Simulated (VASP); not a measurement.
The cell holds one Si (diamond) (100) slab, with vacuum along c, ions free to move until forces fall under 0.03 eV/Å, no reconstruction beyond this cell, dipole correction on.

Input:

```
CELL_PARAMETERS angstrom
      3.84365     0.00000     0.00000
      0.00000     3.84365     0.00000
      0.00000     0.00000    25.88458
ATOMIC_POSITIONS crystal
  Si 0.25000 0.50000 0.31721
  Si 0.25000 0.00000 0.36918
  Si 0.75000 0.00000 0.42164
  Si 0.75000 0.50000 0.47368
  Si 0.25000 0.50000 0.52632
  Si 0.25000 0.00000 0.57836
  Si 0.75000 0.00000 0.63082
  Si 0.75000 0.50000 0.68279
```

Computed with PBEsol GGA, VASP's PBE PAW potentials (set 64) (plane waves; VASP). Settings: 400 eV cut-off, 7×7×1 Γ-centred mesh, first-order Methfessel-Paxton smearing of 0.10 eV, potentials Si.

Slab and bulk use different k-meshes, so the surface energy is good to a few per cent at best.

| Quantity | Result |
|---|---|
| surface energy | 2.29 J/m^2 |
| work function | 5.44 eV |
| band gap (on the k-mesh) | none (metal, semimetal or under 0.01 eV) |

Measured: work function 4.91 eV (computed value higher by 0.53 eV), as given by Richard Tran et al., Surface Science (2019), arXiv:1902.07811. Real clean Si(100) reconstructs by forming dimers, which this 1×1 cell can't do. The difference is therefore not a test of the functional alone, and the surface energy and missing gap also belong to the undimerised surface.

The cell is a thin slab with vacuum, built from Si (diamond): (100) face.
